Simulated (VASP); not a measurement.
Nb2AlC: equation of state with PBEsol

Crystal: Nb2AlC.

```
Nb Al C
1.0
     3.12257    0.00000    0.00000
    -1.56128    2.70422    0.00000
     0.00000    0.00000   13.93807
Nb Al C
4 2 2
Direct
  0.33333 0.66667 0.41025
  0.66667 0.33333 0.91025
  0.66667 0.33333 0.58975
  0.33333 0.66667 0.08975
  0.66667 0.33333 0.25000
  0.33333 0.66667 0.75000
  0.00000 0.00000 0.50000
  0.00000 0.00000 0.00000
```

The cell is a database's computed one.

```
Program             : VASP 6.6.1
Task                : equation of state
Functional          : PBEsol
Potentials or basis : VASP PAW PBE potentials, release 64 (Nb_sv, Al, C)
Cutoff              : 520 eV
k mesh              : 10 × 10 × 2
Occupations         : fermi-dirac, width 0.05 eV
Spin                : no spin polarisation
```

| Property | Result |
| --- | --- |
| Equilibrium volume | 14.27 Å³/atom |
| Bulk modulus at fixed shape and positions | 217 GPa |
| Pressure derivative of the bulk modulus | 4.2 |

Energy against volume, from the lowest point:
```tsv
volume (Å³/atom)	energy (meV/atom)
13.829	8.68
14.123	0.00
14.418	0.00
14.712	7.80
15.006	22.61
15.300	43.73
15.595	70.52
```


Caveat: the cell was scaled at fixed shape and fractional positions, which overstates the stiffness of a crystal with free parameters, most of all of layers and chains; the PAW data sets were made with another functional, which shifts forces and pressure a little.

Time and hardware: the PBEsol equation of state behind this (8 atoms in its input) needed 12 min of wall time on 2 MPI ranks of Intel Xeon Platinum 8259CL (Skylake/Cascade Lake). Command: `mpirun -np 2 vasp_std > vasp.out`. The host was shared, so the time is rough.
